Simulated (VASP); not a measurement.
# VASP on Ba3Mg: levels and jobs varied, part 2 of 4

Aim: see what Ba3Mg gives as the level of theory, the job and the settings change. The cell is invented: it takes the structure of a Materials Project entry for Sr3Mg (space group 187 there), with some of its atoms replaced by other elements, volume scaled by an estimate. It may not be a known or stable phase.

VASP 6.6.1, plane waves and PAW; the level of theory is named at each step.

So far. Step 2 (Relaxation of the start cell): It ends with a largest force of 0.003 eV/Å and a pressure of 0.00 GPa. Step 3 (Reference run): The pressure is 0.00 GPa and the largest force 0.002 eV/Å.

### Step 4. Ionic relaxation at fixed cell (PBEsol + D3(BJ), atoms displaced, through ASE), changed input

This step: PBEsol with D3(BJ), spin-polarised from a ferrimagnetic start; plane waves and PAW (Ba_sv, Mg); invented cell (VASP 6.6.1).

With the cell held (ISIF = 2), the atoms move to where the forces vanish. PBEsol restores the gradient expansion of exchange and is tuned for the cells of solids. A dispersion term adds the long-range attraction that semilocal functionals lack. D3 with Becke-Johnson damping keeps a finite attraction at short range. Some settings are moved from the usual, to see what they do.

The input, run.py:

```python
import numpy as np
from ase.calculators.vasp import Vasp
from ase.io import read

atoms = read('Ba3Mg.cif')

calc = Vasp(
    xc='pbesol',
    pp='PBE',
    prec='Accurate',
    encut=400,
    ediff=0.001,
    nelm=100,
    ismear=0,
    sigma=0.01,
    lreal=False,
    algo='Normal',
    ivdw=12,
    ispin=2,
    lorbit=11,
    lwave=False,
    lcharg=False,
    kpar=2,
    ibrion=2,
    nsw=60,
    isif=2,
    ediffg=-0.01,
    nelmdl=0,
    pp_version='64',
    setups={'Ba': '_sv', 'Mg': ''},
    kpts=(6, 6, 2),
    gamma=True,
    txt='vasp.out',
    magmom=[0.5, -0.5, 0.5, 0.0],
)
atoms.calc = calc

print("energy (eV):", round(atoms.get_potential_energy(), 6))
print("Fermi level (eV):", round(calc.get_fermi_level(), 4))
print("forces (eV/A):")
print(np.round(atoms.get_forces(), 4))
print("stress (GPa, Voigt, tension positive):", np.round(atoms.get_stress() * 160.21766, 3))
print("magnetic moment (muB):", round(atoms.get_magnetic_moment(), 3))
print("cell (A, degrees):", np.round(atoms.cell.cellpar(), 4))
print("volume (A^3):", round(atoms.get_volume(), 4))
print("positions:")
print(np.round(atoms.get_scaled_positions(), 5))
```

The input, Ba3Mg.cif:

```cif
data_Ba3Mg
_cell_length_a 4.47459019
_cell_length_b 4.47459012
_cell_length_c 12.83939134
_cell_angle_alpha 90.00000000
_cell_angle_beta 90.00000000
_cell_angle_gamma 120.00000050
_space_group_name_H-M_alt 'P1'
_space_group_name_Hall 'P 1'
_space_group_IT_number 1
loop_
_space_group_symop_operation_xyz
'x,y,z'
loop_
_atom_site_label
_atom_site_type_symbol
_atom_site_symmetry_multiplicity
_atom_site_Wyckoff_symbol
_atom_site_fract_x
_atom_site_fract_y
_atom_site_fract_z
_atom_site_occupancy
Ba1 Ba 1 a 0.3387430000 0.6773310000 -0.0036450000 1
Ba2 Ba 1 a 0.0116570000 -0.0026110000 0.2902200000 1
Ba3 Ba 1 a 0.0081110000 0.0137460000 0.7091380000 1
Mg1 Mg 1 a 0.3322740000 0.6656580000 0.5015890000 1
```

The projector-augmented-wave data sets are Ba_sv and Mg (PBE family, release 64).

Run with:

```sh
$ export ASE_VASP_COMMAND="mpirun -np 2 vasp_std"
$ python run.py
```

What it wrote:

```text
energy (eV): -8.738222
Fermi level (eV): 1.4592
forces (eV/A):
[[-0.0002  0.0006 -0.0038]
 [ 0.0054 -0.0048  0.0028]
 [-0.0043  0.0053  0.0033]
 [-0.0009 -0.0011 -0.0023]]
stress (GPa, Voigt, tension positive): [ 1.376  1.424  1.349 -0.009  0.008  0.007]
magnetic moment (muB): 0.139
cell (A, degrees): [  4.4746   4.4746  12.8394  90.      90.     120.    ]
volume (A^3): 222.6289
positions:
[[0.33942 0.67513 0.9997 ]
 [0.0052  0.00535 0.29192]
 [0.00637 0.00199 0.70648]
 [0.3398  0.67165 0.4992 ]]
```

Elapsed: 4.9 min, on 2 MPI ranks of Intel Xeon 6975P-C (Granite Rapids), shared host; peak memory 0.89 GiB.

ASE turned this into the INCAR:

```
ENCUT = 400.000000
SIGMA = 0.010000
EDIFF = 1.00e-03
EDIFFG = -1.00e-02
ALGO = Normal
GGA = PS
PREC = Accurate
IBRION = 2
ISIF = 2
ISMEAR = 0
ISPIN = 2
KPAR = 2
LORBIT = 11
NELM = 100
NELMDL = 0
NSW = 60
IVDW = 12
MAGMOM = 1*0.5000 1*-0.5000 1*0.5000 1*0.0000
LCHARG = .FALSE.
LWAVE = .FALSE.
LREAL = .FALSE.
```

ASE turned this into the KPOINTS:

```
KPOINTS created by Atomic Simulation Environment
0
Gamma
6 6 2
0 0 0
```

VASP's own log, vasp.out:

```text
[banner, memory and clock lines left out]
running    2 mpi-ranks, on    1 nodes
 distrk:  each k-point on    1 cores,    2 groups
 distr:  one band on    1 cores,    1 groups

 POSCAR found type information on POSCAR BaMg
 POSCAR found :  2 types and       4 ions
|                                                                             |
|               ----> ADVICE to this user running VASP <----                  |
|                                                                             |
|     You enforced a specific xc type in the INCAR file but a different       |
|     [... a line on the potential file left out ...]
|     I HOPE YOU KNOW WHAT YOU ARE DOING!                                     |
|                                                                             |

 LDA part: xc-table for (Slater+PW92), standard interpolation
 POSCAR, INCAR and KPOINTS ok, starting setup
 FFT: planning ... GRIDC
 FFT: planning ... GRID_SOFT
 FFT: planning ... GRID
 WAVECAR not read
 WARNING: random wavefunctions but no delay for mixing, default for NELMDL
 entering main loop
       N       E                     dE             d eps       ncg     rms          rms(c)
DAV:   1     0.232611707317E+03    0.23261E+03   -0.10907E+04  3200   0.103E+03
DAV:   2     0.123674968666E+02   -0.22024E+03   -0.21687E+03  4340   0.229E+02
DAV:   3    -0.665775498951E+01   -0.19025E+02   -0.18752E+02  4472   0.735E+01
DAV:   4    -0.776454165903E+01   -0.11068E+01   -0.10950E+01  5072   0.149E+01
DAV:   5    -0.778626912213E+01   -0.21727E-01   -0.21537E-01  4296   0.204E+00    0.369E+00
DAV:   6    -0.776854339353E+01    0.17726E-01   -0.28716E-01  4088   0.227E+00    0.187E+00
DAV:   7    -0.777902861667E+01   -0.10485E-01   -0.10135E-01  4548   0.159E+00    0.110E+00
DAV:   8    -0.778130863148E+01   -0.22800E-02   -0.40989E-02  4340   0.877E-01    0.400E-01
DAV:   9    -0.778364556568E+01   -0.23369E-02   -0.74655E-03  3660   0.405E-01    0.176E-01
DAV:  10    -0.778611252375E+01   -0.24670E-02   -0.27123E-03  3452   0.196E-01    0.153E-01
DAV:  11    -0.778805761930E+01   -0.19451E-02   -0.13251E-03  3084   0.123E-01    0.123E-01
DAV:  12    -0.779071701486E+01   -0.26594E-02   -0.40760E-03  3824   0.167E-01    0.847E-02
DAV:  13    -0.779203847041E+01   -0.13215E-02   -0.24064E-03  3600   0.129E-01    0.543E-02
DAV:  14    -0.779267574684E+01   -0.63728E-03   -0.12786E-03  3160   0.101E-01
   1 F= -.87333426E+01 E0= -.87332147E+01  d E =-.873334E+01  mag=     0.1467
 curvature:   0.00 expect dE= 0.000E+00 dE for cont linesearch  0.000E+00
 trial: gam= 0.00000 g(F)=  0.604E-03 g(S)=  0.000E+00 ort = 0.000E+00 (trialstep = 0.100E+01)
 search vector abs. value=  0.604E-03
 bond charge predicted
       N       E                     dE             d eps       ncg     rms          rms(c)
DAV:   1    -0.779338441935E+01   -0.13459E-02   -0.34282E-02  3424   0.968E-01    0.371E-02
DAV:   2    -0.779346472001E+01   -0.80301E-04   -0.90748E-04  2104   0.178E-01
   2 F= -.87341633E+01 E0= -.87340468E+01  d E =-.820710E-03  mag=     0.1429
[... from here on, the cycles between the ionic steps are left out ...]
   3 F= -.87356375E+01 E0= -.87355074E+01  d E =-.229494E-02  mag=     0.1409
   4 F= -.87374794E+01 E0= -.87373192E+01  d E =-.413681E-02  mag=     0.1396
   5 F= -.87367936E+01 E0= -.87366378E+01  d E =-.345103E-02  mag=     0.1391
   6 F= -.87378777E+01 E0= -.87377125E+01  d E =-.453514E-02  mag=     0.1390
   7 F= -.87379002E+01 E0= -.87377325E+01  d E =-.455764E-02  mag=     0.1389
   8 F= -.87377688E+01 E0= -.87376018E+01  d E =-.442619E-02  mag=     0.1389
   9 F= -.87378846E+01 E0= -.87377167E+01  d E =-.454200E-02  mag=     0.1389
  10 F= -.87379222E+01 E0= -.87377539E+01  d E =-.457962E-02  mag=     0.1389
  11 F= -.87380714E+01 E0= -.87379026E+01  d E =-.149161E-03  mag=     0.1389
  12 F= -.87382143E+01 E0= -.87380452E+01  d E =-.292106E-03  mag=     0.1389
  13 F= -.87378500E+01 E0= -.87376825E+01  d E =0.721931E-04  mag=     0.1389
  14 F= -.87378462E+01 E0= -.87376796E+01  d E =0.385186E-05  mag=     0.1389
  15 F= -.87378730E+01 E0= -.87377067E+01  d E =-.229951E-04  mag=     0.1389
  16 F= -.87378741E+01 E0= -.87377079E+01  d E =-.240820E-04  mag=     0.1389
  17 F= -.87378776E+01 E0= -.87377114E+01  d E =-.275419E-04  mag=     0.1389
  18 F= -.87380631E+01 E0= -.87378969E+01  d E =-.185515E-03  mag=     0.1389
  19 F= -.87383070E+01 E0= -.87381406E+01  d E =-.429399E-03  mag=     0.1389
  20 F= -.87382689E+01 E0= -.87381017E+01  d E =-.391287E-03  mag=     0.1389
  21 F= -.87381211E+01 E0= -.87379536E+01  d E =-.243565E-03  mag=     0.1389
  22 F= -.87382702E+01 E0= -.87381031E+01  d E =-.392642E-03  mag=     0.1389
  23 F= -.87383380E+01 E0= -.87381693E+01  d E =-.677387E-04  mag=     0.1389
 trial-energy change:   -0.000068  1 .order   -0.000059   -0.000070   -0.000048
 step:   9.2036(harm=  9.2036)  dis= 0.00822  next Energy=    -8.738382 (dE=-0.112E-03)
 bond charge predicted
       N       E                     dE             d eps       ncg     rms          rms(c)
DAV:   1    -0.779725062329E+01   -0.35946E-04   -0.24225E-02  3212   0.807E-01    0.301E-02
DAV:   2    -0.779728391644E+01   -0.33293E-04   -0.63488E-04  1636   0.148E-01
  24 F= -.87383939E+01 E0= -.87382216E+01  d E =-.123654E-03  mag=     0.1389
 curvature:  -4.60 expect dE=-0.311E-04 dE for cont linesearch -0.701E-06
 trial: gam= 0.35805 g(F)=  0.676E-05 g(S)=  0.000E+00 ort =-0.192E-05 (trialstep = 0.414E+01)
 search vector abs. value=  0.849E-05
 reached required accuracy - stopping structural energy minimisation
```

OUTCAR, selected parts (step 4):

```text
  LATTYP: Found a hexagonal cell.
 ALAT       =     4.4745901900
 C/A-ratio  =     2.8694005026

 Subroutine GETGRP returns: Found  1 space group operations
 (whereof  1 operations were pure point group operations)

The static configuration has the point symmetry C_1 .

 Found     40 irreducible k-points:

   k-points           NKPTS =     40   k-points in BZ     NKDIM =     40   number of bands    NBANDS=     20

   NELECT =      32.0000    total number of electrons

 Edisp (eV)   -0.94112

 E-fermi :   1.4592

 spin component 1
 k-point     1 :       0.0000    0.0000    0.0000
  band No.  band energies     occupation
    ...
     12     -12.3196      1.00000
     13      -2.2459      1.00000
     14      -0.6483      1.00000
     15      -0.5066      1.00000
     16       0.8380      1.00000
     17       2.2399      0.00000
     18       2.6643      0.00000
     19       3.0906      0.00000
     20       3.0912      0.00000

 k-point     2 :       0.1667    0.0000    0.0000
  band No.  band energies     occupation
    ...
     12     -12.3403      1.00000
     13      -1.9389      1.00000
     14      -0.3333      1.00000
     15      -0.1050      1.00000
     16       1.1693      1.00000
     17       1.9513      0.00000
     18       2.4885      0.00000
     19       2.6393      0.00000
     20       2.8586      0.00000

 k-point     3 :       0.0000    0.1667    0.0000
  band No.  band energies     occupation
    ...
     12     -12.3404      1.00000
     13      -1.9391      1.00000
     14      -0.3339      1.00000
     15      -0.1052      1.00000
     16       1.1681      1.00000
     17       1.9511      0.00000
     18       2.4887      0.00000
     19       2.6431      0.00000
     20       2.8556      0.00000

 k-point     4 :      -0.1667    0.1667    0.0000
  band No.  band energies     occupation
    ...
     12     -12.3401      1.00000
     13      -1.9389      1.00000
     14      -0.3330      1.00000
     15      -0.1050      1.00000
     16       1.1702      1.00000
     17       1.9523      0.00000
     18       2.4878      0.00000
     19       2.6368      0.00000
     20       2.8608      0.00000

 Edisp (eV)   -0.94111

  Total      -1.91222    -1.97854    -1.87406    -0.01017     0.01218    -0.01171
  in kB     -13.76155   -14.23883   -13.48694    -0.07317     0.08768    -0.08428
  external pressure =      -13.83 kB  Pullay stress =        0.00 kB

  energy-cutoff  :      400.00
  volume of cell :      222.63
      direct lattice vectors                 reciprocal lattice vectors
     4.474590190  0.000000000  0.000000000     0.223484153  0.129028639  0.000000000
    -2.237295094  3.875108696  0.000000000     0.000000000  0.258057277  0.000000000
     0.000000000  0.000000000 12.839391340     0.000000000  0.000000000  0.077885312

 POSITION                                       TOTAL-FORCE (eV/Angst)
 -----------------------------------------------------------------------------------
      0.00828      2.61622     12.83557        -0.000225      0.000562     -0.003847
      0.01128      0.02072      3.74804         0.005365     -0.004777      0.002802
      0.02405      0.00771      9.07076        -0.004284      0.005347      0.003349
      0.01779      2.60272      6.40947        -0.000856     -0.001132     -0.002304
 -----------------------------------------------------------------------------------
    total drift:                               -0.002689     -0.001611      0.004605

  FREE ENERGIE OF THE ION-ELECTRON SYSTEM (eV)
  ---------------------------------------------------
  free  energy   TOTEN  =        -8.7383938671 eV

  energy  without entropy=       -8.7380493042  energy(sigma->0) =       -8.73822159

 total charge
# of ion       s       p       d       tot
------------------------------------------
    1        2.067   5.540   0.267   7.873
    2        2.059   5.544   0.283   7.886
    3        2.059   5.544   0.281   7.884
    4        0.267   0.073   0.002   0.342
--------------------------------------------------
tot          6.452  16.701   0.833  23.986

 magnetization (x)
# of ion       s       p       d       tot
------------------------------------------
    1       -0.000   0.000   0.021   0.021
    2       -0.000   0.001   0.003   0.005
    3       -0.000   0.001   0.003   0.004
    4        0.002   0.000   0.000   0.002
--------------------------------------------------
tot          0.001   0.003   0.028   0.032

[... 3 parts as in an earlier step ...]

[... 11 further parts left out ...]
```

CONTCAR:

```
Ba Mg
   1.00000000000000
     4.4745901899999998    0.0000000000000000    0.0000000000000000
    -2.2372950938167033    3.8751086959187773    0.0000000000000000
     0.0000000000000000    0.0000000000000000   12.8393913400000006
  Ba              Mg
     3     1
Direct
     0.3394181088931409    0.6751342655406204    0.9997023937493457
     0.0051958107412640    0.0053478706429732    0.2919171138339768
     0.0063689472372018    0.0019903666576432    0.7064790244539174
     0.3398021331283914    0.6716514971587615    0.4992034679627652
```

The run converged; its settings lie outside those of the reference runs, so its numbers are set aside.

Settings moved from the usual: EDIFF = 0.001 and NELMDL = 0.

NELMDL acts on the way to self-consistency or on speed; a fully converged result doesn't depend on them, though slow mixing can meet EDIFF with the stress still off.

(Continued in part 3 of 4.)

[Lines on the potential files, build, host, timing and source positions are cut from VASP's logs without a mark.]

[Logs are printed without paths, hosts, clocks, repeated set-up lines and the standing remarks that a program may print on its own settings, such as how far it seeks lower states.]

[Hosts, paths, dates, database ids (printed as entryN), source tags and the programs' standing remarks are cut or masked in the printed files.]

[A measured line is paired with the nearest computed mode of its activity, which favours agreement.]

[In band tables of VASP the shares of atoms and orbitals are scaled to a sum of 1 inside the atoms' spheres.]
